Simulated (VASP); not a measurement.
# LiMg (P-6m2) in VASP: single point with LDA

Aim: the single point of LiMg with LDA.

All numbers are computed with VASP 6.6.1; they aren't measurements. Logs are shortened: lines on timing, memory, paths and dates and some standing lists are left out, and cuts for length are marked.

## (1) The cell of the first run

Symmetry: P-6m2, No. 187, hexagonal system. The conventional cell has a = 3.108 Å, b = 3.108 Å, c = 5.025 Å, α = 90.00°, β = 90.00°, γ = 120.00°. Li (site symmetry -6m2) has 6 Mg at 3.09 Å and 6 Li at 3.11 Å within 4.1 Å. Within 4.1 Å of Mg (site symmetry -6m2) lie 6 Li at 3.09 Å and 6 Mg at 3.11 Å.

## (2) Single point, LDA

The input, INCAR:

```
SYSTEM = LiMg
PREC = Accurate
ENCUT = 520
EDIFF = 1E-6
ISMEAR = 0
SIGMA = 0.15
LREAL = .FALSE.
LASPH = .TRUE.
NELM = 80
ALGO = Normal
ISIF = 2
LWAVE = .FALSE.
LCHARG = .FALSE.
GGA = CA
NBANDS = 10
```

The input, KPOINTS:

```
regular mesh
0
G
  18 18 10
  0 0 0
```

The input, POSCAR:

```
LiMg
1.0
    3.1084975175      0.0000000000      0.0000000000
   -1.5542487587      2.6920378177      0.0000000000
    0.0000000000      0.0000000000      5.0254676800
Li Mg
1 1
Direct
    0.0000000000      0.0000000000      0.0000000000
    0.6666666667      0.3333333333      0.5000000000
```

Potentials or basis: VASP PAW LDA potentials, release 64 (Li_sv, Mg).

Command:

```bash
> cat potpaw_LDA.64/Li_sv/POTCAR potpaw_LDA.64/Mg/POTCAR > POTCAR
> mpirun -np 1 vasp_std > vasp.out
```

OUTCAR:

```text
SYSTEM = LiMg
   PREC = Accurate
   ENCUT = 520
   EDIFF = 1E-6
   ISMEAR = 0
   LREAL = .FALSE.
   LASPH = .TRUE.
   NELM = 80
   ISIF = 2
   GGA = CA

 ion  position               nearest neighbor table
   1  0.000  0.000  0.000-   2 3.09   2 3.09   2 3.09   2 3.09   2 3.09   2 3.09
   2  0.667  0.333  0.500-   1 3.09   1 3.09   1 3.09   1 3.09   1 3.09   1 3.09

  LATTYP: Found a hexagonal cell.
 ALAT       =     3.1084975175
 C/A-ratio  =     1.6166870495

  Lattice vectors:

 A1 = (   3.1084975175,   0.0000000000,   0.0000000000)
 A2 = (  -1.5542487587,   2.6920378177,   0.0000000000)
 A3 = (   0.0000000000,   0.0000000000,   5.0254676800)

Analysis of symmetry for initial positions (statically):
=====================================================================
 Subroutine PRICEL returns:
 Original cell was already a primitive cell.

 Routine SETGRP: Setting up the symmetry group for a
 hexagonal supercell.

 Subroutine GETGRP returns: Found 12 space group operations
 (whereof 12 operations were pure point group operations)
 out of a pool of 24 trial point group operations.

The static configuration has the point symmetry D_3h.

Analysis of symmetry for dynamics (positions and initial velocities):
=====================================================================
 Subroutine PRICEL returns:
 Original cell was already a primitive cell.

 Routine SETGRP: Setting up the symmetry group for a
 hexagonal supercell.

 Subroutine GETGRP returns: Found 12 space group operations
 (whereof 12 operations were pure point group operations)
 out of a pool of 24 trial point group operations.

The dynamic configuration has the point symmetry D_3h.

 Subroutine INISYM returns: Found 12 space group operations
 (whereof 12 operations are pure point group operations),
 and found     1 'primitive' translations

----------------------------------------------------------------------------------------

                                     Primitive cell

  volume of cell :      42.0541

  direct lattice vectors                    reciprocal lattice vectors
     3.108497518  0.000000000  0.000000000     0.321698825  0.185732903  0.000000000
    -1.554248759  2.692037818  0.000000000     0.000000000  0.371465807  0.000000000
     0.000000000  0.000000000  5.025467680     0.000000000  0.000000000  0.198986455

  length of vectors
     3.108497518  3.108497517  5.025467680     0.371465807  0.371465807  0.198986455

  position of ions in fractional coordinates (direct lattice)
     0.000000000  0.000000000  0.000000000
     0.666666667  0.333333333  0.500000000

  ion indices of the primitive-cell ions
   primitive index   ion index
                 1           1
                 2           2

----------------------------------------------------------------------------------------

 KPOINTS: regular mesh

Automatic generation of k-mesh.
 Grid dimensions read from file:
 generate k-points for:   18   18   10

 Generating k-lattice:

  Cartesian coordinates                     Fractional coordinates (reciprocal lattice)
     0.017872157  0.010318495  0.000000000     0.055555556 -0.000000000  0.000000000
     0.000000000  0.020636989  0.000000000     0.000000000  0.055555556  0.000000000
     0.000000000  0.000000000  0.019898646     0.000000000  0.000000000  0.100000000

  Length of vectors
     0.020636989  0.020636989  0.019898646

  Shift w.r.t. Gamma in fractional coordinates (k-lattice)
     0.000000000  0.000000000  0.000000000

 Subroutine IBZKPT returns following result:
 ===========================================

 Found    222 irreducible k-points:

 Following reciprocal coordinates:
            Coordinates               Weight
  0.000000  0.000000  0.000000      1.000000
  0.055556  0.000000  0.000000      6.000000
  0.111111  0.000000  0.000000      6.000000
  0.166667 -0.000000  0.000000      6.000000
  0.222222  0.000000  0.000000      6.000000
  0.277778  0.000000  0.000000      6.000000
[... 16 lines left out ...]
  0.333333  0.111111  0.000000     12.000000
  0.388889  0.111111  0.000000     12.000000
 [... further k-points ...]
   k-points           NKPTS =    222   k-points in BZ     NKDIM =    222   number of bands    NBANDS=     10
   number of dos      NEDOS =    301   number of ions     NIONS =      2
   total plane-waves  NPLWV =  23040
   dimension x,y,z NGX =    24 NGY =   24 NGZ =   40
   dimension x,y,z NGXF=    48 NGYF=   48 NGZF=   80
   ions per type =               1   1
   NGX,Y,Z   is equivalent  to a cutoff of  12.84, 12.84, 13.23 a.u.
   NGXF,Y,Z  is equivalent  to a cutoff of  25.67, 25.67, 26.46 a.u.
 SYSTEM =  LiMg
   PREC   = accura    normal or accurate (medium, high low for compatibility)
   ISTART =      0    job   : 0-new  1-cont  2-samecut
   ICHARG =      2    charge: 1-file 2-atom 10-const
   ISPIN  =      1    spin polarized calculation?
   LNONCOLLINEAR =      F non collinear calculations
   LSORBIT =      F    spin-orbit coupling
   LASPH  =      T    aspherical Exc in radial PAW
   ENCUT  =  520.0 eV  38.22 Ry    6.18 a.u.   5.78  5.78  9.34*2*pi/ulx,y,z
   NELM   =     80;   NELMIN=  2; NELMDL= -5     # of ELM steps
   EDIFF  = 0.1E-05   stopping-criterion for ELM
   LREAL  =      F    real-space projection
   EDIFFG = 0.1E-04   stopping-criterion for IOM
   NSW    =      0    number of steps for IOM
   IBRION =     -1    ionic relax: 0-MD 1-quasi-New 2-CG
   NFREE  =      0    steps in history (QN), initial steepest desc. (CG)
   ISIF   =      2    stress and relaxation
   ISYM   =      2    0-nonsym 1-usesym 2-fastsym
   POTIM  = 0.5000    time-step for ionic-motion
   TEBEG  =    0.0;   TEEND  =   0.0 temperature during run
   PSTRESS=    0.0 pullay stress
   NELECT =       5.0000    total number of electrons
   NUPDOWN=      -1.0000    fix difference up-down
   EMIN   =  10.00;   EMAX   =-10.00  energy-range for DOS
   EFERMI =   0.00;   METHOD = LEGACY
   ISMEAR =     0;   SIGMA  =   0.15  broadening in eV -4-tet -1-fermi 0-gaus
   EFERMI_NEDOS =   21; number of points for ismear=-14 and -15
   IALGO  =     38    algorithm
   IMIX   =      4    mixing-type and parameters
     AMIX     =   0.40;   BMIX     =  1.00
     AMIX_MAG =   1.60;   BMIX_MAG =  1.00
  volume/ion in A,a.u.               =      21.03       141.90
  Fermi-wavevector in a.u.,A,eV,Ry     =   0.804999  1.521228  8.816898  0.648024
  Thomas-Fermi vector in A             =   1.913161
   LORBIT       =      0    0 simple, 1 ext, 2 COOP (PROOUT), +10 PAW based schemes
   GGA     = CA    functional components
   LHFCALC =     F    Hartree Fock is set to
   AEXX    =    0.0000 exact exchange contribution
   IVDW    =     0    specifies the selected vdW correction
   LEPSILON=     F    determine dielectric tensor
   LRPA    =     F    only Hartree local field effects (RPA)
 non-spin polarized calculation
 Gauss-broadening in eV      SIGMA  =   0.15
  energy-cutoff  :      520.00
  volume of cell :       42.05
 maximum number of plane-waves:      1152
 NGX is ok and might be reduce to    24
   NGX = 11   NGY = 11   NGZ = 19

 number of electron       4.9999997 magnetization

 Free energy of the ion-electron system (eV)
  ---------------------------------------------------
  ext. energy  EPLUGINS =         0.00000000
  ---------------------------------------------------
  free energy    TOTEN  =        -3.92944752 eV

  energy without entropy =       -3.91753648  energy(sigma->0) =       -3.92349200

 E-fermi :   1.6300     XC(G=0):  -8.0541

 val. band max:        1.6200236943   @ k =   0.3889   0.1667   0.1000
 cond. band min:       1.6319373920   @ k =   0.4444   0.0556   0.4000
 fundamental gap:      0.0119136978
 Fermi energy:         1.6299960239

 k-point     1 :       0.0000    0.0000    0.0000
  band No.  band energies     occupation
      1     -43.8785      2.00000
      2      -4.1001      2.00000
      3       0.8067      2.00000
      4       2.8237      0.00000
      5      13.0266      0.00000
      6      13.0266      0.00000
      7      14.8434      0.00000
      8      14.8434      0.00000
      9      15.8673      0.00000
     10      16.3669      0.00000

 k-point     2 :       0.0556    0.0000    0.0000
  band No.  band energies     occupation
      1     -43.8781      2.00000
      2      -4.0396      2.00000
      3       0.8668      2.00000
      4       2.8620      0.00000
      5      12.2823      0.00000
      6      12.6532      0.00000
      7      14.4009      0.00000
      8      15.2439      0.00000
      9      16.1785      0.00000
     10      16.2878      0.00000

 k-point     3 :       0.1111    0.0000    0.0000
  band No.  band energies     occupation
      1     -43.8772      2.00000
      2      -3.8587      2.00000
      3       1.0471      2.00000
      4       2.9748      0.00000
      5      10.7974      0.00000
      6      11.9797      0.00000
      7      13.8154      0.00000
      8      15.3231      0.00000
      9      15.6898      0.00000
     10      15.7544      0.00000

 k-point     4 :       0.1667   -0.0000    0.0000
  band No.  band energies     occupation
      1     -43.8757      2.00000
      2      -3.5582      2.00000
      3       1.3474      1.99228
      4       3.1554      0.00000
      5       9.2110      0.00000
      6      11.3141      0.00000
      7      13.0609      0.00000
      8      14.2433      0.00000
      9      14.4656      0.00000
     10      15.6354      0.00000
[... 222 lines left out ...]
 k-point    22 :       0.2778    0.1111    0.0000
  band No.  band energies     occupation
      1     -43.8696      2.00000
      2      -1.7821      2.00000
      3       3.1422      0.00000
      4       3.6230      0.00000
      5       5.5187      0.00000
      6       7.8386      0.00000
      7       9.7205      0.00000
      8      11.0243      0.00000
      9      13.0351      0.00000
     10      13.1073      0.00000

 k-point    23 :       0.3333    0.1111    0.0000
  band No.  band energies     occupation
      1     -43.8682      2.00000
      2      -1.0294      2.00000
      3       2.8929      0.00000
      4       3.9091      0.00000
      5       5.4325      0.00000
      6       7.4240      0.00000
      7       8.3696      0.00000
      8      10.2114      0.00000
      9      12.7570      0.00000
     10      12.7947      0.00000

 k-point    24 :       0.3889    0.1111    0.0000
  band No.  band energies     occupation
      1     -43.8673      2.00000
      2      -0.1832      2.00000
      3       1.8780      0.01940
      4       4.7608      0.00000
      5       5.7402      0.00000
      6       7.0509      0.00000
      7       7.1639      0.00000
      8       9.6632      0.00000
      9      12.5883      0.00000
     10      12.6089      0.00000

 [... further k-points ...]
[... 5 lines left out ...]
  --------------------------------------------------------------------------------------
  -------------------------------------------------------------------------------------
  Total       -0.4107510     -0.4107510     -0.3228305     -0.0000000      0.0000000      0.0000000
  in kB      -15.6487999    -15.6487999    -12.2992049     -0.0000000      0.0000000      0.0000000
  external PRESSURE =     -14.5322682 kB  Pullay stress =       0.0000000 kB

 VOLUME and BASIS-vectors are now :
 -----------------------------------------------------------------------------
  energy-cutoff  :      520.00
  volume of cell :       42.05
      direct lattice vectors                 reciprocal lattice vectors
     3.108497518  0.000000000  0.000000000     0.321698825  0.185732903  0.000000000
    -1.554248759  2.692037818  0.000000000     0.000000000  0.371465807  0.000000000
     0.000000000  0.000000000  5.025467680     0.000000000  0.000000000  0.198986455

 POSITION                                       TOTAL-FORCE (eV/Angst)
 -----------------------------------------------------------------------------------
      0.00000      0.00000      0.00000         0.000000      0.000000      0.000000
      1.55425      0.89735      2.51273        -0.000000      0.000000      0.000000
 -----------------------------------------------------------------------------------
    total drift:                                0.000000     -0.000000     -0.000000

  FREE ENERGIE OF THE ION-ELECTRON SYSTEM (eV)
  ---------------------------------------------------
  free  energy   TOTEN  =        -3.9294475218 eV

  energy  without entropy=       -3.9175364789  energy(sigma->0) =       -3.92349200
```

Run time: 64 s. Hardware: 1 thread of AMD EPYC 7R13 (Zen 3), shared host; peak memory 0.19 GiB.

What came out:

| Quantity | Value |
| --- | --- |
| Free energy | -3.9294 eV |
| Band gap on the k mesh | zero (an odd number of electrons rules out a gap without spin polarisation) |

Caveat: the cutoff is under 1.25 times the usual one of these potentials, so pressure, stress and relaxed cells hold a basis-set (Pulay) error.
